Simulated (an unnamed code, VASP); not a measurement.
# AlAs in two plane-wave programs

Aim: how closely do two programs agree when they are given the same cell, functional and k mesh?

Program: the unnamed code. Level of theory: plane waves, with VASP 6.6.1 beside it; relaxation of cell and atoms at LDA and band structure at HSE06. Results are calculated unless marked as measured.

### 1. The starting structure

The structure is cubic, space group F-43m (No. 216). The conventional cell has a = 5.661 Å, b = 5.661 Å, c = 5.661 Å, α = 90.00°, β = 90.00°, γ = 90.00°. As has 4 Al at 2.45 Å nearest. Al has 4 As at 2.45 Å nearest. Farther neighbours are not listed.

### 2. VASP: relaxation of cell and atoms, LDA

The relaxed volume is the usual yardstick between codes: its relative difference is about their pressure difference at one cell divided by the bulk modulus.

Lines of VASP's logs that name or quote its potential files are left out.

File INCAR:

```
SYSTEM = AlAs
PREC = Accurate
ENCUT = 450
EDIFF = 1E-06
NELM = 100
ISMEAR = 0
SIGMA = 0.03
LREAL = .FALSE.
ALGO = Normal
GGA = CA
NBANDS = 10
LORBIT = 11
LWAVE = .FALSE.
LCHARG = .FALSE.
KPAR = 4
IBRION = 2
NSW = 50
ISIF = 3
EDIFFG = -0.004
```

File POSCAR:

```
AlAs
1.0
    0.0000000000      2.8304000000      2.8304000000
    2.8304000000      0.0000000000      2.8304000000
    2.8304000000      2.8304000000      0.0000000000
As Al
1 1
Direct
    0.7500000000      0.7500000000      0.7500000000
    0.0000000000      0.0000000000      0.0000000000
```

File KPOINTS:

```
Automatic mesh
0
Gamma
6 6 6
0 0 0
```

The projector-augmented-wave data sets are As and Al (LDA family, release 64).

Command:

```
$ mpirun -np 4 vasp_std
```

Numbers of over 12 decimals in the logs are rounded to 6 here.

The program printed:

```text
[banner, memory and clock lines left out]
running    4 mpi-ranks, on    1 nodes
 distrk:  each k-point on    1 cores,    4 groups
 distr:  one band on    1 cores,    1 groups

 POSCAR found type information on POSCAR AsAl
 POSCAR found :  2 types and       2 ions
 LDA part: xc-table for (Slater(with rela. corr.)+CA(PZ))
 , standard interpolation
 POSCAR, INCAR and KPOINTS ok, starting setup
 FFT: planning ... GRIDC
 FFT: planning ... GRID_SOFT
 FFT: planning ... GRID
 WAVECAR not read
 entering main loop
       N       E                     dE             d eps       ncg     rms          rms(c)
DAV:   1     0.117057178820E+02    0.11706E+02   -0.27157E+03   320   0.528E+02
DAV:   2    -0.994784042775E+01   -0.21654E+02   -0.20810E+02   436   0.842E+01
DAV:   3    -0.108153422544E+02   -0.86750E+00   -0.86516E+00   388   0.177E+01
DAV:   4    -0.108211770049E+02   -0.58348E-02   -0.58343E-02   406   0.172E+00
DAV:   5    -0.108212382957E+02   -0.61291E-04   -0.61290E-04   384   0.166E-01    0.337E+00
DAV:   6    -0.105620959203E+02    0.25914E+00   -0.43329E-01   348   0.254E+00    0.190E+00
DAV:   7    -0.105048515570E+02    0.57244E-01   -0.19218E-01   366   0.179E+00    0.665E-01
DAV:   8    -0.105012113630E+02    0.36402E-02   -0.13767E-02   354   0.574E-01    0.935E-02
DAV:   9    -0.105011719268E+02    0.39436E-04   -0.75226E-04   364   0.149E-01    0.433E-02
DAV:  10    -0.105011853943E+02   -0.13467E-04   -0.34662E-05   358   0.326E-02    0.104E-02
DAV:  11    -0.105011866068E+02   -0.12125E-05   -0.25499E-06   370   0.919E-03    0.579E-03
DAV:  12    -0.105011862777E+02    0.32905E-06   -0.14638E-06   206   0.501E-03
   1 F= -.10501186E+02 E0= -.10501186E+02  d E =-.105012E+02
 curvature:   0.00 expect dE= 0.000E+00 dE for cont linesearch  0.000E+00
 trial: gam= 0.00000 g(F)=  0.473E-48 g(S)=  0.467E-02 ort = 0.000E+00 (trialstep = 0.100E+01)
 search vector abs. value=  0.467E-02
 bond charge predicted
       N       E                     dE             d eps       ncg     rms          rms(c)
DAV:   1    -0.105066684231E+02   -0.54818E-02   -0.10241E-01   338   0.150E+00    0.315E-01
DAV:   2    -0.105032186889E+02    0.34497E-02   -0.66877E-03   354   0.391E-01    0.152E-01
DAV:   3    -0.105023675938E+02    0.85110E-03   -0.30029E-03   342   0.234E-01    0.588E-02
DAV:   4    -0.105023162738E+02    0.51320E-04   -0.11481E-04   354   0.569E-02    0.352E-02
DAV:   5    -0.105023035721E+02    0.12702E-04   -0.16958E-05   348   0.201E-02    0.171E-02
DAV:   6    -0.105023034740E+02    0.98058E-07   -0.39195E-07   178   0.439E-03
   2 F= -.10502303E+02 E0= -.10502303E+02  d E =-.111720E-02
 trial-energy change:   -0.001117  1 .order   -0.001076   -0.004675    0.002523
 step:   0.6572(harm=  0.6495)  dis= 0.00000  next Energy=   -10.502734 (dE=-0.155E-02)
 bond charge predicted
       N       E                     dE             d eps       ncg     rms          rms(c)
DAV:   1    -0.105032437734E+02   -0.94020E-03   -0.11888E-02   338   0.507E-01    0.107E-01
DAV:   2    -0.105028383704E+02    0.40540E-03   -0.79736E-04   356   0.135E-01    0.516E-02
DAV:   3    -0.105027390581E+02    0.99312E-04   -0.34951E-04   342   0.798E-02    0.192E-02
DAV:   4    -0.105027328524E+02    0.62057E-05   -0.13605E-05   340   0.195E-02    0.115E-02
DAV:   5    -0.105027314115E+02    0.14409E-05   -0.19609E-06   318   0.684E-03    0.572E-03
DAV:   6    -0.105027314025E+02    0.89840E-08   -0.49090E-08   166   0.155E-03
   3 F= -.10502731E+02 E0= -.10502731E+02  d E =-.154512E-02
 curvature:  -0.32 expect dE=-0.117E-07 dE for cont linesearch -0.117E-07
 trial: gam=-0.00277 g(F)=  0.271E-47 g(S)=  0.362E-07 ort = 0.130E-04 (trialstep = 0.931E+00)
 search vector abs. value=  0.100E-09
 reached required accuracy - stopping structural energy minimisation
```

Parts of OUTCAR (step 2):

```text
ion  position               nearest neighbor table
   1  0.750  0.750  0.750-   2 2.45   2 2.45   2 2.45   2 2.45
   2  0.000  0.000  0.000-   1 2.45   1 2.45   1 2.45   1 2.45

  LATTYP: Found a face centered cubic cell.
 ALAT       =     5.6608000000

 Subroutine GETGRP returns: Found 24 space group operations
 (whereof 24 operations were pure point group operations)

The static configuration has the point symmetry T_d .

 Found     16 irreducible k-points:

   k-points           NKPTS =     16   k-points in BZ     NKDIM =     16   number of bands    NBANDS=     10

   dimension x,y,z NGX =    28 NGY =   28 NGZ =   28
   dimension x,y,z NGXF=    56 NGYF=   56 NGZF=   56

   ENCUT  =  450.0 eV  33.07 Ry    5.75 a.u.   6.92  6.92  6.92*2*pi/ulx,y,z

   NELECT =       8.0000    total number of electrons

 k-points in reciprocal lattice and weights: Automatic mesh
   0.00000000  0.00000000  0.00000000       0.005
   0.16666667  0.00000000  0.00000000       0.037
   0.33333333  0.00000000  0.00000000       0.037
   0.50000000  0.00000000  0.00000000       0.019
   0.16666667  0.16666667  0.00000000       0.028
   0.33333333  0.16666667  0.00000000       0.111
   0.50000000  0.16666667  0.00000000       0.111
  -0.33333333  0.16666667  0.00000000       0.111
  -0.16666667  0.16666667  0.00000000       0.056
[...]
-0.33333333  0.33333333  0.16666667       0.111
  -0.33333333  0.50000000  0.16666667       0.056

 average (electrostatic) potential at core
       1 -52.8825       2 -74.2597

 E-fermi :   4.0476

 k-point     1 :       0.0000    0.0000    0.0000
  band No.  band energies     occupation
      1      -8.0700      2.00000
      2       3.8928      2.00000
      3       3.8928      2.00000
      4       3.8928      2.00000
      5       5.8698      0.00000
      6       8.1545      0.00000
      7       8.1545      0.00000
      8       8.1545      0.00000
      9      12.5822      0.00000
    ...

 k-point     2 :       0.1667    0.0000    0.0000
  band No.  band energies     occupation
      1      -7.7980      2.00000
      2       1.7572      2.00000
      3       3.6260      2.00000
      4       3.6260      2.00000
      5       6.6563      0.00000
      6       8.5935      0.00000
      7       8.5935      0.00000
      8       9.0435      0.00000
      9      12.1211      0.00000
    ...

 k-point     3 :       0.3333    0.0000    0.0000
  band No.  band energies     occupation
      1      -7.1081      2.00000
      2      -0.6665      2.00000
      3       3.2216      2.00000
      4       3.2216      2.00000
      5       6.1873      0.00000
      6       8.7215      0.00000
      7       8.7215      0.00000
      8      11.3045      0.00000
      9      12.9333      0.00000
    ...

  Total       -0.0007068     -0.0007068     -0.0007068      0.0000000      0.0000000     -0.0000000
  in kB       -0.0252767     -0.0252767     -0.0252767      0.0000000      0.0000000     -0.0000000
  external PRESSURE =      -0.0252767 kB  Pullay stress =       0.0000000 kB

  energy-cutoff  :      450.00
  volume of cell :       44.80
      direct lattice vectors                 reciprocal lattice vectors
     0.000000000  2.818995253  2.818995253    -0.177368160  0.177368160  0.177368160
     2.818995253  0.000000000  2.818995253     0.177368160 -0.177368160  0.177368160
     2.818995253  2.818995253 -0.000000000     0.177368160  0.177368160 -0.177368160

 POSITION                                       TOTAL-FORCE (eV/Angst)
 -----------------------------------------------------------------------------------
      4.22849      4.22849      4.22849        -0.000000     -0.000000     -0.000000
      0.00000      0.00000      0.00000         0.000000      0.000000      0.000000
 -----------------------------------------------------------------------------------
    total drift:                               -0.000000     -0.000000     -0.000000

  FREE ENERGIE OF THE ION-ELECTRON SYSTEM (eV)
  ---------------------------------------------------
  free  energy   TOTEN  =       -10.5027314025 eV

  energy  without entropy=      -10.5027314025  energy(sigma->0) =      -10.50273140

 reached required accuracy - stopping structural energy minimisation

 total charge
# of ion       s       p       d       tot
------------------------------------------
    1        1.200   1.702   0.025   2.927
    2        0.411   0.380   0.000   0.790
--------------------------------------------------
tot          1.611   2.082   0.025   3.717

[... 3 further parts left out ...]
```

### 3. The unnamed code: relaxation of cell and atoms, LDA

The unnamed code runs on its default PAW (the set named soft_2) files.

The same cell, functional (in two slightly different forms), mesh and smearing now go to the unnamed code, which takes its cutoff from its data sets.

File input.yaml:

```yaml
crystal:
  lattice:
    - [0.0, 2.8304, 2.8304]
    - [2.8304, 0.0, 2.8304]
    - [2.8304, 2.8304, 0.0]
  atoms:
    - { symbol: As, position: [0.75, 0.75, 0.75] }
    - { symbol: Al, position: [0.0, 0.0, 0.0] }
hamiltonian:
  xc: lda
  pseudopotentials: { kind: paw }
kpoints:
  mp_grid: { grid: [6, 6, 6] }
scf:
  occupations: { method: gaussian, width: 0.03 }
relax:
  f_tol: 0.01
  max_steps: 60
  cell: { stress_tol: 0.05 }
output:
  forces: true
  stress: true
```

Command:

```
$ dft run input.yaml --threads 4 --pin off --max-ram 9216MiB --backend cpu --events-out ev --progress --plain --runs-dir out
```

The program printed:

```text
Engine: dft, aarch64-unknown-linux-gnu
Pseudopotentials: kind: paw
Pseudopotential: As, paw, valence charge 15, recommended cutoff 420 eV (normal), As.paw
Pseudopotential: Al, paw, valence charge 3, recommended cutoff 420 eV (normal), Al.paw
Functional definition: SPW92
  exchange = slater_x
  correlation = pw_c
Crystal: 2 atoms, lattice volume = 45.350 Å³
Basis set: ecut = 420 eV, 893 PW (Γ)
Bands: 13, of which v1, the nominal top of the filled ones, is band 9 counted from 1 (8 counted from 0)
Symmetry: 24 space group operations
Space group: F-43m (ITA 216), of the structure as read, at distance tolerance 3.6e-5 Å
k-points: 16 of 216 (time reversal used)
Non-local potential: As, projectors of the file, l = 0: 2, l = 1: 2, l = 2: 3, l = 3: 1
Non-local potential: Al, projectors of the file, l = 0: 2, l = 1: 2, l = 2: 1
PAW form: soft (Blöchl's): semilocal exchange-correlation on the pseudo side does not see the compensation charge
PAW frozen core: As, regenerated for the run's functional, and the local potential with it (the file was generated under x = pbe(κ = 0.804, μ = 0.219515), c = pbe(β = 0.066725))
PAW frozen core: Al, regenerated for the run's functional, and the local potential with it (the file was generated under x = pbe(κ = 0.804, μ = 0.219515), c = pbe(β = 0.066725))
PAW one-centre angular grid: As, 590 points (default); XC on 64 Gauss nodes
PAW one-centre angular grid: Al, 110 points (default); XC on 64 Gauss nodes
Initial density: superposition of atomic densities (neutral atoms: chi_scale 0, normalization atom), corrected by the library's trained network
Initial wavefunctions: pseudopotential atomic-orbital guess
Functional: x = slater, c = lda
SCF iter   1: F=—  HF=-5287.476677 eV  |F-HF|=—  |Δ(HF+E_count)|=         —  Δρ=3.91e-3  dr2=3.56e-3  ethr=1.77e-3  ⟨swp⟩=5.8  Hψ=1268  notcnv=0
preconditioner: auto → none  [insulator: Δε(μ)=1.341 eV  Ē_g=9.854 eV  σ=0.030 eV  W_gap=1.00  n_scr=14 (ndim 8)  ℏωp=15.6 eV  f_vac=0.006  D(μ)=0.00/eV (n_scr^D=0)  ε∞_Penn≈3.5]
SCF iter   2: F=—  HF=-5287.475766 eV  |F-HF|=—  |Δ(HF+E_count)|=   9.11e-4  Δρ=1.93e-3  dr2=7.86e-4  ethr=1.98e-5  ⟨swp⟩=1.7  Hψ=364  notcnv=0
SCF iter   3: F=—  HF=-5287.475659 eV  |F-HF|=—  |Δ(HF+E_count)|=   1.07e-4  Δρ=1.37e-4  dr2=8.37e-6  ethr=4.37e-6  ⟨swp⟩=1.3  Hψ=233  notcnv=0
SCF iter   4: F=—  HF=-5287.475657 eV  |F-HF|=—  |Δ(HF+E_count)|=   2.52e-6  Δρ=1.37e-5  dr2=6.25e-8  ethr=4.65e-8  ⟨swp⟩=2.0  Hψ=349  notcnv=0
iter 5 did not close the SCF: its close was put off for the readings that it lacked (scf_convergence_deferred on its scf_iter line)
SCF iter   5: F=-5287.475656 eV  HF=-5287.475656 eV  |F-HF|=5.84e-8  |Δ(HF+E_count)|=   4.18e-7  Δρ=1.03e-5  dr2=2.86e-8  ethr=3.47e-10  ⟨swp⟩=2.0  Hψ=352  notcnv=0
SCF iter   6: F=-5287.475656 eV  HF=-5287.475656 eV  |F-HF|=5.08e-9  |Δ(HF+E_count)|=   2.41e-8  Δρ=3.04e-6  dr2=4.15e-9  ethr=1.59e-10  ⟨swp⟩=2.0  Hψ=701  notcnv=0
SCF 1 converged in 6 iterations: F = -5287.475656 eV  dr2 = 4.15e-9
  greatest PAW one-centre occupation: 0.999 electrons in one spin orbital (limit 2), on the As atom at site 0 (counted from 0), in its partial waves of l = 2
relax step   1: F+E_penalty+E_count = -5287.47565631 eV  Δ(F+E_penalty+E_count) = +0.000e0 eV  max|allowed force component| = 1.284e-16 eV/Å  Δτ_max = 0.0000 Å  P = -1.217 GPa  Ω = 45.350 Å³  (6 SCF iters, dr2 threshold 1.00e-7 eV, accepted)
[...]
relax step   2: F+E_penalty+E_count = -5287.47861732 eV  Δ(F+E_penalty+E_count) = -2.961e-3 eV  max|allowed force component| = 4.322e-17 eV/Å  Δτ_max = 0.0000 Å  P = -0.159 GPa  Ω = 44.697 Å³  energy of the carried Pulay correction = +1.338e-4 eV  (4 SCF iters, dr2 threshold 2.00e-7 eV, accepted)
[...]
relax step   3: F+E_penalty+E_count = -5287.47868369 eV  Δ(F+E_penalty+E_count) = -6.637e-5 eV  max|allowed force component| = 4.283e-17 eV/Å  Δτ_max = 0.0000 Å  P = +0.004 GPa  Ω = 44.601 Å³  energy of the carried Pulay correction = +1.537e-4 eV  (4 SCF iters, dr2 threshold 6.29e-8 eV, accepted)
[...]
relax step   4: F+E_penalty+E_count = -5287.47852491 eV  Δ(F+E_penalty+E_count) = +1.588e-4 eV  max|allowed force component| = 2.862e-17 eV/Å  Δτ_max = 0.0000 Å  P = +0.000 GPa  Ω = 44.601 Å³  stress off target by 2.72e-4 GPa  SCF on the basis re-selected at this cell (its energy is not comparable with the rows above)  (5 SCF iters)
basis re-selected at this cell: Δ(F+E_penalty+E_count) = +1.588e-4 eV, ΔP = -0.004 GPa vs the last step (what re-selecting the basis moved, of the pressure what is left beyond the Pulay correction that the steps carried, after the strain that the cell walked since its last selection, with what the two solves' SCF thresholds leave and, on support functions, any second-order correction that the steps lacked; it is no m [...]
SCF converged after 5 iterations
Free energy (F): -5287.478525 eV
Harris-Foulkes:  -5287.478525 eV  (|F-HF|=9.09e-13)
Internal energy: -5287.478525 eV  (E = F + TS)
E sigma→0 (E₀):  -5287.478525 eV
Fermi energy:    6.968765 eV
--- Per-component energies (eV) ---
  E_band       = -269.340289
  E_kinetic    = 127.858931
  E_local      = -2109.774084  (includes V_loc(G=0)·N_el)
  E_nonlocal   = -654.080889
  E_hartree    = 1126.950570
  E_xc         = -118.632949
  E_vxc        = -109.357203  (∫ρ·V_xc dr)
  E_paw        = -2197.493385  (= ΣΔE_a)
  E_vpaw       = 222.111811  (= ΣTr[D̂ρ^β])
  E_aug_tail   = 0.000003  (compensation charges beyond the density's cutoff)
  E_ewald      = -1464.437670
  E_core_change = 2.130947  (= ΣΔE_core)
  E_smearing   = -0.000000  (= −TS)
  E_closure    = 0.000000  (closes the sum)
  Σ components = -5287.478525   (vs F -5287.478525, Δ=0.00e0)
--- Forces (eV/Å), atoms counted from 1 ---
  atom   1  As     0.00000000     0.00000000    -0.00000000
  atom   2  Al    -0.00000000    -0.00000000     0.00000000
  max |Σ_I F_I| component: 5.38e-17 eV/Å
--- Stress (GPa, compression-positive) ---
        0.000272       0.000000       0.000000
        0.000000       0.000272       0.000000
        0.000000       0.000000       0.000272
  P = ⅓ Tr σ = 0.0003 GPa (0.003 kbar)
--- Relaxed structure (3 steps of the walk, 3 accepted, 1 SCFs on fresh bases) ---
  F+E_penalty+E_count = -5287.47852491 eV   max|allowed force component| = 2.862e-17 eV/Å   (the final SCF, on the basis selected at the relaxed cell)
  cell:  # Å, volume = 44.6011 Å³
    - [0, 2.814742, 2.814742]
    - [2.814742, 0, 2.814742]
    - [2.814742, 2.814742, 0]
  atoms:
    - { symbol: As, position: [0.750000, 0.750000, 0.750000] }
    - { symbol: Al, position: [0, 0, 0] }
```

Elapsed: 1.3 s, on 4 threads of Arm Neoverse V1, shared host; peak memory 0.3 GiB.

### 4. Differences

Known differences besides the PAW data sets themselves: the two LDA forms differ slightly; both relaxations stop at a tolerance, which leaves soft axes loose, and VASP keeps its plane-wave basis; the data sets hold 18 valence electrons in the unnamed code (default PAW (the set named soft_2) files) and 8 in VASP; the cutoff is 420 eV in the unnamed code and 450 eV in VASP; the unnamed code makes its cores anew for this functional, VASP keeps those of its LDA data sets; the unnamed code adds a Pulay correction to the stress that steers its cell, VASP none. Total energies have different zeros and are not compared.

Compared:

```csv
quantity,unnamed code,VASP,difference
volume (Å³),44.60,44.80,-0.45 %
"edge a after relaxation, in the typed setting (Å)",3.981,3.987,-0.15 %
```

The walks stopped with 0.00 GPa left in the unnamed code and 0.00 GPa in VASP; each walk ends within a tolerance, so the volume difference is uncertain by about these residues over the bulk modulus, most in soft cells.

### 5. The unnamed code: band structure, HSE06

Levels along a path test the potential and the projectors away from the mesh points.

File input.yaml:

```yaml
crystal:
  lattice:
    - [0.0, 2.8304, 2.8304]
    - [2.8304, 0.0, 2.8304]
    - [2.8304, 2.8304, 0.0]
  atoms:
    - { symbol: As, position: [0.75, 0.75, 0.75] }
    - { symbol: Al, position: [0.0, 0.0, 0.0] }
hamiltonian:
  xc: { exchange: pbe, correlation: pbe, exx: { coeff: 0.25, omega: 0.2 } }
  pseudopotentials: { kind: paw }
kpoints:
  mp_grid: { grid: [5, 5, 5] }
  band_path:
    path:
      - [0.0, 0.0, 0.0]
      - [0.5, 0.0, 0.5]
      - [0.5, 0.22222, 0.72222]
      - [0.40278, 0.34722, 0.75]
      - [0.125, 0.125, 0.25]
      - [0.27778, 0.27778, 0.27778]
      - [0.55556, 0.38889, 0.55556]
      - [0.58333, 0.25, 0.66667]
      - [0.5, 0.30556, 0.69444]
      - [0.48611, 0.48611, 0.52778]
      - [0.625, 0.25, 0.625]
      - [0.5, 0.0, 0.5]
    npoints: 1
scf:
  occupations: { method: gaussian, width: 0.03 }
  n_extra_bands: 7
output:
  forces: true
  stress: true
  eigenvalues: true
```

The program printed:

```text
[...]
--- Band table (eV; the first three rows and the last of 10) ---
  k-point 0: bands = [... 5 lower, -7.1368, 5.9187, 5.9187, 5.9187, 8.8992, 11.0986, 11.0986, 11.0986, ... 3 higher]
  k-point 1: bands = [... 5 lower, -6.7103, 3.1279, 5.5440, 5.5440, 9.5551, 11.6746, 11.6746, 12.5874, ... 3 higher]
  k-point 2: bands = [... 5 lower, -5.7592, 0.2777, 5.0860, 5.0860, 8.9651, 11.5696, 11.5696, 14.6611, ... 3 higher]
  k-point 9: bands = [... 5 lower, -5.0846, 0.4584, 2.5284, 3.5299, 10.5996, 11.7421, 12.1321, 15.5051, ... 3 higher]
[key lines of the parts left out:]
Free energy (F): -5396.304181 eV
Fermi energy:    7.081550 eV
P = ⅓ Tr σ = 0.9446 GPa (9.446 kbar)
```

The job ended after 26 s (4 threads; peak memory 0.84 GiB).

(Part 1 of 2 ends here.)

[Lines on the potential files, build, host, timing and source positions are cut from VASP's logs without a mark.]

[Logs are printed without paths, hosts, clocks, repeated set-up lines and the standing remarks that a program may print on its own settings, such as how far it seeks lower states.]

[Hosts, paths, dates, database ids (printed as entryN), source tags and the programs' standing remarks are cut or masked in the printed files.]
